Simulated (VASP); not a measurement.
# Moments of MnSe at several levels of theory, part 2 of 2

How much do the magnetic moments of MnSe depend on the functional? The starting structure is a measured crystal structure from the Crystallography Open Database. The reference starts from antiferromagnetic moments, in one pattern that fits into this cell.

VASP 6.6.1.

Results so far: PBEsol 4.18 μB on Mn; LDA 4.08 μB on Mn; PBE 4.19 μB on Mn.

The database entry behind the starting cell differs from later determinations by our own check (about 0.4 % short), so it need not match the best structure at ambient conditions.

## Step 5: Run with r2SCAN

Level of this step: r2SCAN, spin-polarised from an antiferromagnetic start; plane waves and PAW (Se, Mn_pv) (VASP).

r2SCAN adds the kinetic-energy density, costs more than a GGA and is run with LASPH.

The input, INCAR:

```
SYSTEM = MnSe
PREC = Accurate
ENCUT = 400
EDIFF = 1E-07
NELM = 200
ISMEAR = 0
SIGMA = 0.05
LREAL = .FALSE.
ALGO = Normal
METAGGA = R2SCAN
LASPH = .TRUE.
NBANDS = 27
ISPIN = 2
MAGMOM = 0 0 4.8 -4.8
LMAXMIX = 4
LORBIT = 11
LWAVE = .FALSE.
LCHARG = .FALSE.
KPAR = 8
```

The input, POSCAR:

```
MnSe
1.0
    0.0000000000      2.7200000000      2.7200000000
    2.7200000000      0.0000000000      2.7200000000
    5.4400000000      5.4400000000      0.0000000000
Se Mn
2 2
Direct
    0.5000000000      0.5000000000      0.2500000000
    0.5000000000      0.5000000000      0.7500000000
    0.0000000000      0.0000000000      0.0000000000
    0.0000000000      0.0000000000      0.5000000000
```

The input, KPOINTS:

```
Automatic mesh
0
Gamma
12 12 12
0 0 0
```

The projector-augmented-wave data sets are Se and Mn_pv (PBE family, release 64).

On the command line:

```console
$ mpirun -np 8 vasp_std
```

What it wrote:

```text
[banner, memory and clock lines left out]
running    8 mpi-ranks, on    1 nodes
[...]
[... a notice as in an earlier step ...]

 [... a notice as in an earlier step ...]

 LDA part: xc-table for (None), standard interpolation
 POSCAR, INCAR and KPOINTS ok, starting setup
[...]
entering main loop
       N       E                     dE             d eps       ncg     rms          rms(c)
DAV:   1     0.290086231992E+03    0.29009E+03   -0.18840E+04 23172   0.125E+03
DAV:   2    -0.450023512915E+02   -0.33509E+03   -0.32442E+03 20783   0.375E+02
DAV:   3    -0.691603308737E+02   -0.24158E+02   -0.23750E+02 24473   0.104E+02
DAV:   4    -0.697564439177E+02   -0.59611E+00   -0.59452E+00 23513   0.162E+01
[...]
DAV:  14    -0.618889699524E+02    0.13260E-04   -0.37655E-06 22089   0.144E-02    0.171E-02
DAV:  15    -0.618889641271E+02    0.58253E-05   -0.54634E-06 21954   0.126E-02    0.746E-03
DAV:  16    -0.618889641182E+02    0.88530E-08   -0.46384E-07 23880   0.710E-03
   1 F= -.61888964E+02 E0= -.61888964E+02  d E =-.918923E-18  mag=     0.0000
```

The job ended after 14 min (8 MPI ranks of AMD EPYC 7R43, shared host; peak memory 4.2 GiB; 1.8 h of CPU time).

From OUTCAR (step 5):

```text
  Total       -0.5880167     -0.5880167     -0.5880167     -0.0230522      0.0230522      0.0230522
  in kB      -11.7039784    -11.7039784    -11.7039784     -0.4588345      0.4588345      0.4588345
  external PRESSURE =     -11.7039784 kB  Pullay stress =       0.0000000 kB

 POSITION                                       TOTAL-FORCE (eV/Angst)
 -----------------------------------------------------------------------------------
      2.72000      2.72000      2.72000         0.000000     -0.000000      0.000000
      5.44000      5.44000      2.72000        -0.000000     -0.000000     -0.000000
      0.00000      0.00000      0.00000         0.000000      0.000000     -0.000000
      2.72000      2.72000      0.00000         0.000000      0.000000      0.000000
 -----------------------------------------------------------------------------------
    total drift:                               -0.000000      0.000000      0.000000

  FREE ENERGIE OF THE ION-ELECTRON SYSTEM (eV)
  ---------------------------------------------------
  free  energy   TOTEN  =       -61.8889641182 eV

  energy  without entropy=      -61.8889641182  energy(sigma->0) =      -61.88896412

 magnetization (x)
# of ion       s       p       d       tot
------------------------------------------
    1        0.000   0.000   0.000   0.000
    2        0.000   0.000   0.000   0.000
    3        0.022   0.015   4.332   4.368
    4       -0.022  -0.015  -4.332  -4.368
--------------------------------------------------
tot         -0.000   0.000   0.000  -0.000

[... 2 parts as in an earlier step ...]

[... 1 further part left out ...]
[key lines of the parts left out:]
E-fermi :   5.3003
```

r2SCAN: the moments inside the Mn spheres have a mean size of 4.37 μB, and the cell carries 0.00 μB, with a gap of 1.53 eV on the mesh.

## Step 6: Run with PBEsol + spin-orbit coupling

Spin-orbit coupling is switched on in this step. This run uses a 10×10×10 mesh.

The input, INCAR:

```
SYSTEM = MnSe
PREC = Accurate
ENCUT = 400
EDIFF = 1E-07
NELM = 200
ISMEAR = 0
SIGMA = 0.05
LREAL = .FALSE.
ALGO = Normal
GGA = PS
LNONCOLLINEAR = .TRUE.
MAGMOM = 0 0 0 0 0 0 0 0 4.8 0 0 -4.8
NBANDS = 50
GGA_COMPAT = .FALSE.
LASPH = .TRUE.
LSORBIT = .TRUE.
LORBMOM = .TRUE.
ISYM = -1
LMAXMIX = 4
LORBIT = 11
LWAVE = .FALSE.
LCHARG = .FALSE.
KPAR = 8
```

POSCAR is that of step 5.

The input, KPOINTS:

```
Automatic mesh
0
Gamma
10 10 10
0 0 0
```

On the command line:

```console
$ mpirun -np 8 vasp_ncl
```

What it wrote:

```text
[banner, memory and clock lines left out]
running    8 mpi-ranks, on    1 nodes
[...]
[... a notice as in an earlier step ...]

 [... a notice as in an earlier step ...]

 LDA part: xc-table for (Slater+PW92), standard interpolation
 POSCAR, INCAR and KPOINTS ok, starting setup
[...]
entering main loop
       N       E                     dE             d eps       ncg     rms          rms(c)
DAV:   1     0.367733751904E+03    0.36773E+03   -0.17836E+04116584   0.133E+03
DAV:   2     0.771198685408E+01   -0.36002E+03   -0.34451E+03104178   0.405E+02
DAV:   3    -0.285610551182E+02   -0.36273E+02   -0.34869E+02129560   0.126E+02
DAV:   4    -0.301784816517E+02   -0.16174E+01   -0.16069E+01121278   0.237E+01
[...]
DAV:  36    -0.282397029196E+02    0.53349E-07   -0.15966E-06 92638   0.795E-03    0.636E-04
DAV:  37    -0.282397028974E+02    0.22166E-07   -0.13047E-06 92614   0.752E-03    0.505E-04
DAV:  38    -0.282397028733E+02    0.24057E-07   -0.71612E-07 92718   0.541E-03
 soft stop encountered!  aborting job ...
```

Wall time 51 min (8 MPI ranks).

The run was stopped at its time limit.

## Step 7: Run with PBEsol from a ferromagnetic start

The input, INCAR:

```
SYSTEM = MnSe
PREC = Accurate
ENCUT = 400
EDIFF = 1E-07
NELM = 200
ISMEAR = 0
SIGMA = 0.05
LREAL = .FALSE.
ALGO = Normal
GGA = PS
NBANDS = 27
ISPIN = 2
MAGMOM = 0 0 4.8 4.8
LMAXMIX = 4
LORBIT = 11
LWAVE = .FALSE.
LCHARG = .FALSE.
KPAR = 8
LASPH = .TRUE.
```

POSCAR is that of step 6.

The input, KPOINTS:

```
Automatic mesh
0
Gamma
12 12 12
0 0 0
```

On the command line:

```console
$ mpirun -np 8 vasp_std
```

What it wrote:

```text
[... set-up lines as in an earlier step ...]
 entering main loop
       N       E                     dE             d eps       ncg     rms          rms(c)
DAV:   1     0.313627393088E+03    0.31363E+03   -0.18255E+04 23228   0.121E+03
DAV:   2    -0.713885300925E+01   -0.32077E+03   -0.30644E+03 21121   0.360E+02
DAV:   3    -0.294527403467E+02   -0.22314E+02   -0.21706E+02 23647   0.981E+01
DAV:   4    -0.300273822117E+02   -0.57464E+00   -0.57109E+00 22930   0.150E+01
[...]
DAV:  15    -0.279501921825E+02   -0.91794E-06   -0.11028E-06 21751   0.635E-03    0.262E-03
DAV:  16    -0.279501920282E+02    0.15431E-06   -0.72928E-08 11856   0.213E-03    0.585E-04
DAV:  17    -0.279501920542E+02   -0.26038E-07   -0.12091E-08 11091   0.618E-04
   1 F= -.27950192E+02 E0= -.27948548E+02  d E =-.328712E-02  mag=     9.4011
```

Elapsed: 3.3 min, on 8 MPI ranks; peak memory 4.2 GiB.

OUTCAR, selected parts (step 7):

```text
  Total       -2.7895149     -2.7895149     -2.7895149     -0.0083320      0.0083320      0.0083320
  in kB      -55.5229537    -55.5229537    -55.5229537     -0.1658420      0.1658420      0.1658420
  external PRESSURE =     -55.5229537 kB  Pullay stress =       0.0000000 kB

 POSITION                                       TOTAL-FORCE (eV/Angst)
 -----------------------------------------------------------------------------------
      2.72000      2.72000      2.72000        -0.000000     -0.000000     -0.000000
      5.44000      5.44000      2.72000         0.000000      0.000000      0.000000
      0.00000      0.00000      0.00000        -0.000000     -0.000000      0.000000
      2.72000      2.72000      0.00000        -0.000000     -0.000000     -0.000000
 -----------------------------------------------------------------------------------
    total drift:                               -0.000000      0.000000      0.000000

  FREE ENERGIE OF THE ION-ELECTRON SYSTEM (eV)
  ---------------------------------------------------
  free  energy   TOTEN  =       -27.9501920542 eV

  energy  without entropy=      -27.9469049387  energy(sigma->0) =      -27.94854850

 magnetization (x)
# of ion       s       p       d       tot
------------------------------------------
    1        0.023   0.058   0.015   0.096
    2        0.023   0.058   0.015   0.096
    3        0.055   0.042   4.144   4.241
    4        0.055   0.042   4.144   4.241
--------------------------------------------------
tot          0.157   0.199   8.317   8.673

[... 2 parts as in an earlier step ...]

[... 1 further part left out ...]
[key lines of the parts left out:]
E-fermi :   5.5449
```

PBEsol from a ferromagnetic start: the moments inside the Mn spheres have a mean size of 4.24 μB, and the cell carries 9.40 μB, with no gap. Against the antiferromagnetic start the energy is +56.7 meV an atom.

## Step 8: Comparison

```tsv
run	ended	mean size of the moment on Mn (μB)	cell (μB)	gap on the mesh (eV)	core minutes
PBEsol	converged	4.18	0.0	0.57	27.9
LDA	converged	4.08	0.0	0.3	22.7
PBE	converged	4.19	0.0	0.65	19.7
r2SCAN	converged	4.37	0.0	1.53	110.0
PBEsol + spin-orbit coupling	cut off by time	-	-	-	408.0
PBEsol from a ferromagnetic start	converged	4.24	9.4	none	26.5
```

Core minutes are wall time times ranks of the run shown, on a shared host.

## Step 9: Results

```
mean size of the moment on Mn, PBEsol                            : 4.18 μB
mean size of the moment on Mn, LDA                               : 4.08 μB
mean size of the moment on Mn, PBE                               : 4.19 μB
mean size of the moment on Mn, r2SCAN                            : 4.37 μB
mean size of the moment on Mn, PBEsol from a ferromagnetic start : 4.24 μB
```

From the same magnetic start, the Mn moment of MnSe lies between 4.08 μB (LDA) and 4.37 μB (r2SCAN). With PBEsol the antiferromagnetic start ends lower, by 56.7 meV an atom. Orbital moments aren't included. Experiment finds antiferromagnetic order in this phase at low temperature (arxiv:1410.6562), which need not be an order tried here. Moments are counted inside the PAW spheres, so the part between the atoms is missing from them. The magnetic order was set by hand and not searched for; longer or canted orders weren't tried. The orders are compared on one fixed geometry, and relaxing each could change the distance or its sign. No result to use came from PBEsol + spin-orbit coupling. Further runs on this material are not shown.

[Lines on the potential files, build, host, timing and source positions are cut from VASP's logs without a mark.]

[Logs are printed without paths, hosts, clocks, repeated set-up lines and the standing remarks that a program may print on its own settings, such as how far it seeks lower states.]

[Hosts, paths, dates, database ids (printed as entryN), source tags and the programs' standing remarks are cut or masked in the printed files.]
